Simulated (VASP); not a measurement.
# InP (Fm-3m) in VASP: notebook, part 2 of 7

VASP 6.6.1. The steps go on from the part before.

## Step 13: Equation of state, PBEsol, 20.59 Å³/atom

INCAR reads:

```
PREC = Accurate
ENCUT = 250
EDIFF = 1E-6
ISMEAR = 0
SIGMA = 0.05
LREAL = F
LASPH = T
NELM = 100
ALGO = Normal
ISIF = 2
LWAVE = F
LCHARG = F
GGA = PS
ADDGRID = F
```

KPOINTS reads:

```
Automatic mesh
0
Gamma
  4 4 4
```

POSCAR reads:

```
InP
1.0
    0.0000000000      2.7408640675      2.7408640675
    2.7408640675      0.0000000000      2.7408640675
    2.7408640675      2.7408640675      0.0000000000
In P
1 1
Direct
    0.0000000000      0.0000000000      0.0000000000
    0.5000000000      0.5000000000      0.5000000000
```

Started as:

```sh
$ cat potpaw_PBE.64/In_d/POTCAR potpaw_PBE.64/P/POTCAR > POTCAR
$ mpirun -np 1 vasp_std > vasp.out
```

It took 4.9 s on 1 thread of Intel Xeon Platinum 8488C (Sapphire Rapids), shared host; peak memory 0.11 GiB.

The run converged, but a check on its numbers failed (symmetry, net force, bounds or a known fault of this set-up), so they aren't taken as properties of the crystal.

Caveat: the k mesh is coarse (spacing up to 0.50 Å⁻¹), so the values aren't converged; the cutoff lies under the usual one of these potentials, so the numbers hold a large basis-set error; the PAW data sets were made with another functional, which shifts forces and pressure a little.

## Step 14: Equation of state, PBEsol, 21.86 Å³/atom

INCAR is that of step 13.

KPOINTS is that of step 13.

POSCAR reads:

```
InP
1.0
    0.0000000000      2.7962499810      2.7962499810
    2.7962499810      0.0000000000      2.7962499810
    2.7962499810      2.7962499810      0.0000000000
In P
1 1
Direct
    0.0000000000      0.0000000000      0.0000000000
    0.5000000000      0.5000000000      0.5000000000
```

Started as:

```sh
$ cat potpaw_PBE.64/In_d/POTCAR potpaw_PBE.64/P/POTCAR > POTCAR
$ mpirun -np 1 vasp_std > vasp.out
```

It took 4 s on 1 thread of Intel Xeon Platinum 8488C (Sapphire Rapids), shared host; peak memory 0.11 GiB.

The run converged, but a check on its numbers failed (symmetry, net force, bounds or a known fault of this set-up), so they aren't taken as properties of the crystal.

Caveat: the k mesh is coarse (spacing up to 0.49 Å⁻¹), so the values aren't converged; the cutoff lies under the usual one of these potentials, so the numbers hold a large basis-set error; the PAW data sets were made with another functional, which shifts forces and pressure a little.

## Step 15: Equation of state, PBEsol, 20.59 Å³/atom

INCAR: that of step 14 with these lines changed.

```diff
@@ -1,3 +1,3 @@
 PREC = Accurate
-ENCUT = 250
+ENCUT = 500
 EDIFF = 1E-6
```

KPOINTS reads:

```
Automatic mesh
0
Gamma
  3 3 3
```

POSCAR reads:

```
InP
1.0
    0.0000000000      2.7408640675      2.7408640675
    2.7408640675      0.0000000000      2.7408640675
    2.7408640675      2.7408640675      0.0000000000
In P
1 1
Direct
    0.0000000000      0.0000000000      0.0000000000
    0.5000000000      0.5000000000      0.5000000000
```

Potentials or basis: VASP PAW PBE potentials, release 64 (In_d, P).

Started as:

```sh
$ cat potpaw_PBE.64/In_d/POTCAR potpaw_PBE.64/P/POTCAR > POTCAR
$ mpirun -np 1 vasp_std > vasp.out
```

Run time: 6.1 s. Hardware: 1 thread of Intel Xeon Platinum 8488C (Sapphire Rapids), shared host; peak memory 0.14 GiB.

The run converged, but some of its settings lie outside the range that counts as converged, so its numbers aren't taken as properties of the crystal.

Results:

* Free energy: -8.1727 eV
* Pressure: 0.8 GPa
* Band gap on the k mesh: none (metal or under the smearing width)

Caveat: the k mesh is coarse (spacing up to 0.66 Å⁻¹), so the values aren't converged; the PAW data sets were made with another functional, which shifts forces and pressure a little.

## Step 16: Equation of state, PBEsol, 21.86 Å³/atom

INCAR is that of step 15.

KPOINTS is that of step 15.

POSCAR reads:

```
InP
1.0
    0.0000000000      2.7962499810      2.7962499810
    2.7962499810      0.0000000000      2.7962499810
    2.7962499810      2.7962499810      0.0000000000
In P
1 1
Direct
    0.0000000000      0.0000000000      0.0000000000
    0.5000000000      0.5000000000      0.5000000000
```

Started as:

```sh
$ cat potpaw_PBE.64/In_d/POTCAR potpaw_PBE.64/P/POTCAR > POTCAR
$ mpirun -np 1 vasp_std > vasp.out
```

It took 6.7 s on 1 thread of Intel Xeon Platinum 8488C (Sapphire Rapids), shared host; peak memory 0.15 GiB.

These settings aren't checked as converged: the numbers below hold their error.

What came out:

```
Free energy            : -8.1498 eV
Pressure               : -3.6 GPa
Band gap on the k mesh : none (metal or under the smearing width)
```

Caveat: the k mesh is coarse (spacing up to 0.65 Å⁻¹), so the values aren't converged; the PAW data sets were made with another functional, which shifts forces and pressure a little.

## Step 17: Equation of state, PBEsol, 20.59 Å³/atom

INCAR: that of step 16 with these lines changed.

```diff
@@ -1,3 +1,3 @@
 PREC = Accurate
-ENCUT = 500
+ENCUT = 300
 EDIFF = 1E-6
```

KPOINTS reads:

```
Automatic mesh
0
Gamma
  4 4 4
```

POSCAR reads:

```
InP
1.0
    0.0000000000      2.7408640675      2.7408640675
    2.7408640675      0.0000000000      2.7408640675
    2.7408640675      2.7408640675      0.0000000000
In P
1 1
Direct
    0.0000000000      0.0000000000      0.0000000000
    0.5000000000      0.5000000000      0.5000000000
```

Started as:

```sh
$ cat potpaw_PBE.64/In_d/POTCAR potpaw_PBE.64/P/POTCAR > POTCAR
$ mpirun -np 1 vasp_std > vasp.out
```

Wall time 4.5 s (1 thread of Intel Xeon Platinum 8488C (Sapphire Rapids), shared host); peak memory 0.12 GiB.

The run converged, but some of its settings lie outside the range that counts as converged, so its numbers aren't taken as properties of the crystal.

Results:

- Free energy: -8.5061 eV
- Pressure: -1.3 GPa
- Band gap on the k mesh: none (metal or under the smearing width)

Caveat: the k mesh is coarse (spacing up to 0.50 Å⁻¹), so the values aren't converged; the cutoff is under 1.25 times the usual one of these potentials, so pressure, stress and relaxed cells hold a basis-set (Pulay) error; the PAW data sets were made with another functional, which shifts forces and pressure a little.

## Step 18: Equation of state, PBEsol, 21.86 Å³/atom

INCAR is that of step 17.

KPOINTS is that of step 17.

POSCAR reads:

```
InP
1.0
    0.0000000000      2.7962499810      2.7962499810
    2.7962499810      0.0000000000      2.7962499810
    2.7962499810      2.7962499810      0.0000000000
In P
1 1
Direct
    0.0000000000      0.0000000000      0.0000000000
    0.5000000000      0.5000000000      0.5000000000
```

Potentials or basis: VASP PAW PBE potentials, release 64 (In_d, P).

Started as:

```sh
$ cat potpaw_PBE.64/In_d/POTCAR potpaw_PBE.64/P/POTCAR > POTCAR
$ mpirun -np 1 vasp_std > vasp.out
```

Run time: 5.8 s. Hardware: 1 thread of Intel Xeon Platinum 8488C (Sapphire Rapids), shared host; peak memory 0.13 GiB.

The run converged, but some of its settings lie outside the range that counts as converged, so its numbers aren't taken as properties of the crystal.

Results:

* Free energy: -8.4586 eV
* Pressure: -5.1 GPa
* Band gap on the k mesh: none (metal or under the smearing width)

Caveat: the k mesh is coarse (spacing up to 0.49 Å⁻¹), so the values aren't converged; the cutoff is under 1.25 times the usual one of these potentials, so pressure, stress and relaxed cells hold a basis-set (Pulay) error; the PAW data sets were made with another functional, which shifts forces and pressure a little.

## Step 19: Equation of state, PBEsol, 20.59 Å³/atom

INCAR: that of step 18 with these lines changed.

```diff
@@ -1,3 +1,3 @@
 PREC = Accurate
-ENCUT = 300
+ENCUT = 600
 EDIFF = 1E-6
```

KPOINTS reads:

```
Automatic mesh
0
Gamma
  3 3 3
```

POSCAR reads:

```
InP
1.0
    0.0000000000      2.7408640675      2.7408640675
    2.7408640675      0.0000000000      2.7408640675
    2.7408640675      2.7408640675      0.0000000000
In P
1 1
Direct
    0.0000000000      0.0000000000      0.0000000000
    0.5000000000      0.5000000000      0.5000000000
```

Started as:

```sh
$ cat potpaw_PBE.64/In_d/POTCAR potpaw_PBE.64/P/POTCAR > POTCAR
$ mpirun -np 1 vasp_std > vasp.out
```

Run time: 7.7 s. Hardware: 1 thread of Intel Xeon Platinum 8488C (Sapphire Rapids), shared host; peak memory 0.16 GiB.

These settings aren't checked as converged: the numbers below hold their error.

What came out:

| Quantity | Value |
| --- | --- |
| Free energy | -8.1731 eV |
| Pressure | 0.9 GPa |
| Band gap on the k mesh | none (metal or under the smearing width) |

Caveat: the k mesh is coarse (spacing up to 0.66 Å⁻¹), so the values aren't converged; the PAW data sets were made with another functional, which shifts forces and pressure a little.

## Step 20: Equation of state, PBEsol, 21.86 Å³/atom

INCAR is that of step 19.

KPOINTS is that of step 19.

POSCAR reads:

```
InP
1.0
    0.0000000000      2.7962499810      2.7962499810
    2.7962499810      0.0000000000      2.7962499810
    2.7962499810      2.7962499810      0.0000000000
In P
1 1
Direct
    0.0000000000      0.0000000000      0.0000000000
    0.5000000000      0.5000000000      0.5000000000
```

Started as:

```sh
$ cat potpaw_PBE.64/In_d/POTCAR potpaw_PBE.64/P/POTCAR > POTCAR
$ mpirun -np 1 vasp_std > vasp.out
```

It took 5.5 s on 1 thread of Intel Xeon Platinum 8488C (Sapphire Rapids), shared host; peak memory 0.17 GiB.

The run converged, but some of its settings lie outside the range that counts as converged, so its numbers aren't taken as properties of the crystal.

What came out:

```yaml
Free_energy: -8.1503 eV
Pressure: -3.6 GPa
Band_gap_on_the_k_mesh: none (metal or under the smearing width)
```

Caveat: the k mesh is coarse (spacing up to 0.65 Å⁻¹), so the values aren't converged; the PAW data sets were made with another functional, which shifts forces and pressure a little.

## Step 21: Equation of state, PBEsol, 20.59 Å³/atom

INCAR: that of step 20 with these lines changed.

```diff
@@ -1,3 +1,3 @@
 PREC = Accurate
-ENCUT = 600
+ENCUT = 350
 EDIFF = 1E-6
```

KPOINTS reads:

```
Automatic mesh
0
Gamma
  4 4 4
```

POSCAR reads:

```
InP
1.0
    0.0000000000      2.7408640675      2.7408640675
    2.7408640675      0.0000000000      2.7408640675
    2.7408640675      2.7408640675      0.0000000000
In P
1 1
Direct
    0.0000000000      0.0000000000      0.0000000000
    0.5000000000      0.5000000000      0.5000000000
```

Potentials or basis: VASP PAW PBE potentials, release 64 (In_d, P).

Started as:

```sh
$ cat potpaw_PBE.64/In_d/POTCAR potpaw_PBE.64/P/POTCAR > POTCAR
$ mpirun -np 1 vasp_std > vasp.out
```

It took 5.3 s on 1 thread of Intel Xeon Platinum 8488C (Sapphire Rapids), shared host; peak memory 0.13 GiB.

The run converged, but some of its settings lie outside the range that counts as converged, so its numbers aren't taken as properties of the crystal.

What came out:

| Property | Result |
| --- | --- |
| Free energy | -8.5083 eV |
| Pressure | -1.2 GPa |
| Band gap on the k mesh | none (metal or under the smearing width) |

Caveat: the k mesh is coarse (spacing up to 0.50 Å⁻¹), so the values aren't converged; the PAW data sets were made with another functional, which shifts forces and pressure a little.

## Step 22: Equation of state, PBEsol, 21.86 Å³/atom

INCAR is that of step 21.

KPOINTS is that of step 21.

POSCAR reads:

```
InP
1.0
    0.0000000000      2.7962499810      2.7962499810
    2.7962499810      0.0000000000      2.7962499810
    2.7962499810      2.7962499810      0.0000000000
In P
1 1
Direct
    0.0000000000      0.0000000000      0.0000000000
    0.5000000000      0.5000000000      0.5000000000
```

Started as:

```sh
$ cat potpaw_PBE.64/In_d/POTCAR potpaw_PBE.64/P/POTCAR > POTCAR
$ mpirun -np 1 vasp_std > vasp.out
```

Wall time 4.8 s (1 thread of Intel Xeon Platinum 8488C (Sapphire Rapids), shared host); peak memory 0.13 GiB.

The run converged, but some of its settings lie outside the range that counts as converged, so its numbers aren't taken as properties of the crystal.

What came out:

- Free energy: -8.4599 eV
- Pressure: -5.0 GPa
- Band gap on the k mesh: none (metal or under the smearing width)

Caveat: the k mesh is coarse (spacing up to 0.49 Å⁻¹), so the values aren't converged; the PAW data sets were made with another functional, which shifts forces and pressure a little.

## Step 23: Equation of state, PBEsol, 20.59 Å³/atom

INCAR: that of step 22 with these lines changed.

```diff
@@ -1,3 +1,3 @@
 PREC = Accurate
-ENCUT = 350
+ENCUT = 250
 EDIFF = 1E-6
```

KPOINTS reads:

```
Automatic mesh
0
Gamma
  5 5 5
```

POSCAR reads:

```
InP
1.0
    0.0000000000      2.7408640675      2.7408640675
    2.7408640675      0.0000000000      2.7408640675
    2.7408640675      2.7408640675      0.0000000000
In P
1 1
Direct
    0.0000000000      0.0000000000      0.0000000000
    0.5000000000      0.5000000000      0.5000000000
```

Started as:

```sh
$ cat potpaw_PBE.64/In_d/POTCAR potpaw_PBE.64/P/POTCAR > POTCAR
$ mpirun -np 1 vasp_std > vasp.out
```

Wall time 5.5 s (1 thread of Intel Xeon Platinum 8488C (Sapphire Rapids), shared host); peak memory 0.12 GiB.

The run converged, but a check on its numbers failed (symmetry, net force, bounds or a known fault of this set-up), so they aren't taken as properties of the crystal.

Caveat: the k mesh is coarse (spacing up to 0.40 Å⁻¹), so the values aren't converged; the cutoff lies under the usual one of these potentials, so the numbers hold a large basis-set error; the PAW data sets were made with another functional, which shifts forces and pressure a little.

## Step 24: Equation of state, PBEsol, 21.86 Å³/atom

INCAR is that of step 23.

KPOINTS is that of step 23.

POSCAR reads:

```
InP
1.0
    0.0000000000      2.7962499810      2.7962499810
    2.7962499810      0.0000000000      2.7962499810
    2.7962499810      2.7962499810      0.0000000000
In P
1 1
Direct
    0.0000000000      0.0000000000      0.0000000000
    0.5000000000      0.5000000000      0.5000000000
```

Potentials or basis: VASP PAW PBE potentials, release 64 (In_d, P).

Started as:

```sh
$ cat potpaw_PBE.64/In_d/POTCAR potpaw_PBE.64/P/POTCAR > POTCAR
$ mpirun -np 1 vasp_std > vasp.out
```

Wall time 5.5 s (1 thread of Intel Xeon Platinum 8488C (Sapphire Rapids), shared host); peak memory 0.11 GiB.

The run converged, but a check on its numbers failed (symmetry, net force, bounds or a known fault of this set-up), so they aren't taken as properties of the crystal.

Caveat: the k mesh is coarse (spacing up to 0.39 Å⁻¹), so the values aren't converged; the cutoff lies under the usual one of these potentials, so the numbers hold a large basis-set error; the PAW data sets were made with another functional, which shifts forces and pressure a little.

## Step 25: Equation of state, PBEsol, 20.59 Å³/atom

INCAR: that of step 24 with these lines changed.

```diff
@@ -1,3 +1,3 @@
 PREC = Accurate
-ENCUT = 250
+ENCUT = 400
 EDIFF = 1E-6
```

KPOINTS reads:

```
Automatic mesh
0
Gamma
  4 4 4
```

POSCAR reads:

```
InP
1.0
    0.0000000000      2.7408640675      2.7408640675
    2.7408640675      0.0000000000      2.7408640675
    2.7408640675      2.7408640675      0.0000000000
In P
1 1
Direct
    0.0000000000      0.0000000000      0.0000000000
    0.5000000000      0.5000000000      0.5000000000
```

Started as:

```sh
$ cat potpaw_PBE.64/In_d/POTCAR potpaw_PBE.64/P/POTCAR > POTCAR
$ mpirun -np 1 vasp_std > vasp.out
```

Wall time 7.4 s (1 thread of Intel Xeon Platinum 8488C (Sapphire Rapids), shared host); peak memory 0.14 GiB.

The run converged, but some of its settings lie outside the range that counts as converged, so its numbers aren't taken as properties of the crystal.

What came out:

- Free energy: -8.5101 eV
- Pressure: -0.9 GPa
- Band gap on the k mesh: none (metal or under the smearing width)

Caveat: the k mesh is coarse (spacing up to 0.50 Å⁻¹), so the values aren't converged; the PAW data sets were made with another functional, which shifts forces and pressure a little.

## Step 26: Equation of state, PBEsol, 21.86 Å³/atom

INCAR is that of step 25.

KPOINTS is that of step 25.

POSCAR reads:

```
InP
1.0
    0.0000000000      2.7962499810      2.7962499810
    2.7962499810      0.0000000000      2.7962499810
    2.7962499810      2.7962499810      0.0000000000
In P
1 1
Direct
    0.0000000000      0.0000000000      0.0000000000
    0.5000000000      0.5000000000      0.5000000000
```

Started as:

```sh
$ cat potpaw_PBE.64/In_d/POTCAR potpaw_PBE.64/P/POTCAR > POTCAR
$ mpirun -np 1 vasp_std > vasp.out
```

Wall time 5 s (1 thread of Intel Xeon Platinum 8488C (Sapphire Rapids), shared host); peak memory 0.14 GiB.

The run converged, but some of its settings lie outside the range that counts as converged, so its numbers aren't taken as properties of the crystal.

What came out:

```
Free energy            : -8.4617 eV
Pressure               : -4.7 GPa
Band gap on the k mesh : none (metal or under the smearing width)
```

Caveat: the k mesh is coarse (spacing up to 0.49 Å⁻¹), so the values aren't converged; the PAW data sets were made with another functional, which shifts forces and pressure a little.

## Step 27: Equation of state, PBEsol, 20.59 Å³/atom

INCAR: that of step 26 with these lines changed.

```diff
@@ -1,3 +1,3 @@
 PREC = Accurate
-ENCUT = 400
+ENCUT = 300
 EDIFF = 1E-6
```

KPOINTS reads:

```
Automatic mesh
0
Gamma
  5 5 5
```

POSCAR reads:

```
InP
1.0
    0.0000000000      2.7408640675      2.7408640675
    2.7408640675      0.0000000000      2.7408640675
    2.7408640675      2.7408640675      0.0000000000
In P
1 1
Direct
    0.0000000000      0.0000000000      0.0000000000
    0.5000000000      0.5000000000      0.5000000000
```

Potentials or basis: VASP PAW PBE potentials, release 64 (In_d, P).

Started as:

```sh
$ cat potpaw_PBE.64/In_d/POTCAR potpaw_PBE.64/P/POTCAR > POTCAR
$ mpirun -np 1 vasp_std > vasp.out
```

It took 4 s on 1 thread of Intel Xeon Platinum 8488C (Sapphire Rapids), shared host; peak memory 0.13 GiB.

The run converged, but some of its settings lie outside the range that counts as converged, so its numbers aren't taken as properties of the crystal.

What came out:

| Property | Result |
| --- | --- |
| Free energy | -8.7681 eV |
| Pressure | -1.3 GPa |
| Band gap on the k mesh | none (metal or under the smearing width) |

Caveat: the k mesh is coarse (spacing up to 0.40 Å⁻¹), so the values aren't converged; the cutoff is under 1.25 times the usual one of these potentials, so pressure, stress and relaxed cells hold a basis-set (Pulay) error; the PAW data sets were made with another functional, which shifts forces and pressure a little.

## Step 28: Equation of state, PBEsol, 21.86 Å³/atom

INCAR is that of step 27.

KPOINTS is that of step 27.

POSCAR reads:

```
InP
1.0
    0.0000000000      2.7962499810      2.7962499810
    2.7962499810      0.0000000000      2.7962499810
    2.7962499810      2.7962499810      0.0000000000
In P
1 1
Direct
    0.0000000000      0.0000000000      0.0000000000
    0.5000000000      0.5000000000      0.5000000000
```

Started as:

```sh
$ cat potpaw_PBE.64/In_d/POTCAR potpaw_PBE.64/P/POTCAR > POTCAR
$ mpirun -np 1 vasp_std > vasp.out
```

Run time: 5.3 s. Hardware: 1 thread of Intel Xeon Platinum 8488C (Sapphire Rapids), shared host; peak memory 0.13 GiB.

The run converged, but some of its settings lie outside the range that counts as converged, so its numbers aren't taken as properties of the crystal.

What came out:

```yaml
Free_energy: -8.7195 eV
Pressure: -5.5 GPa
Band_gap_on_the_k_mesh: none (metal or under the smearing width)
```

Caveat: the k mesh is coarse (spacing up to 0.39 Å⁻¹), so the values aren't converged; the cutoff is under 1.25 times the usual one of these potentials, so pressure, stress and relaxed cells hold a basis-set (Pulay) error; the PAW data sets were made with another functional, which shifts forces and pressure a little.

## Step 29: Equation of state, PBEsol, 20.59 Å³/atom

INCAR: that of step 28 with these lines changed.

```diff
@@ -1,3 +1,3 @@
 PREC = Accurate
-ENCUT = 300
+ENCUT = 500
 EDIFF = 1E-6
```

KPOINTS reads:

```
Automatic mesh
0
Gamma
  4 4 4
```

POSCAR reads:

```
InP
1.0
    0.0000000000      2.7408640675      2.7408640675
    2.7408640675      0.0000000000      2.7408640675
    2.7408640675      2.7408640675      0.0000000000
In P
1 1
Direct
    0.0000000000      0.0000000000      0.0000000000
    0.5000000000      0.5000000000      0.5000000000
```

Started as:

```sh
$ cat potpaw_PBE.64/In_d/POTCAR potpaw_PBE.64/P/POTCAR > POTCAR
$ mpirun -np 1 vasp_std > vasp.out
```

Run time: 6.1 s. Hardware: 1 thread of Intel Xeon Platinum 8488C (Sapphire Rapids), shared host; peak memory 0.14 GiB.

The run converged, but some of its settings lie outside the range that counts as converged, so its numbers aren't taken as properties of the crystal.

What came out:

- Free energy: -8.5103 eV
- Pressure: -0.9 GPa
- Band gap on the k mesh: none (metal or under the smearing width)

Caveat: the k mesh is coarse (spacing up to 0.50 Å⁻¹), so the values aren't converged; the PAW data sets were made with another functional, which shifts forces and pressure a little.

## Step 30: Equation of state, PBEsol, 21.86 Å³/atom

INCAR is that of step 29.

KPOINTS is that of step 29.

POSCAR reads:

```
InP
1.0
    0.0000000000      2.7962499810      2.7962499810
    2.7962499810      0.0000000000      2.7962499810
    2.7962499810      2.7962499810      0.0000000000
In P
1 1
Direct
    0.0000000000      0.0000000000      0.0000000000
    0.5000000000      0.5000000000      0.5000000000
```

Potentials or basis: VASP PAW PBE potentials, release 64 (In_d, P).

Started as:

```sh
$ cat potpaw_PBE.64/In_d/POTCAR potpaw_PBE.64/P/POTCAR > POTCAR
$ mpirun -np 1 vasp_std > vasp.out
```

It took 10 s on 1 thread of Intel Xeon Platinum 8488C (Sapphire Rapids), shared host; peak memory 0.15 GiB.

These settings aren't checked as converged: the numbers below hold their error.

Results:

| Quantity | Value |
| --- | --- |
| Free energy | -8.4619 eV |
| Pressure | -4.7 GPa |
| Band gap on the k mesh | none (metal or under the smearing width) |

Caveat: the k mesh is coarse (spacing up to 0.49 Å⁻¹), so the values aren't converged; the PAW data sets were made with another functional, which shifts forces and pressure a little.

[end of part 2 of 7]
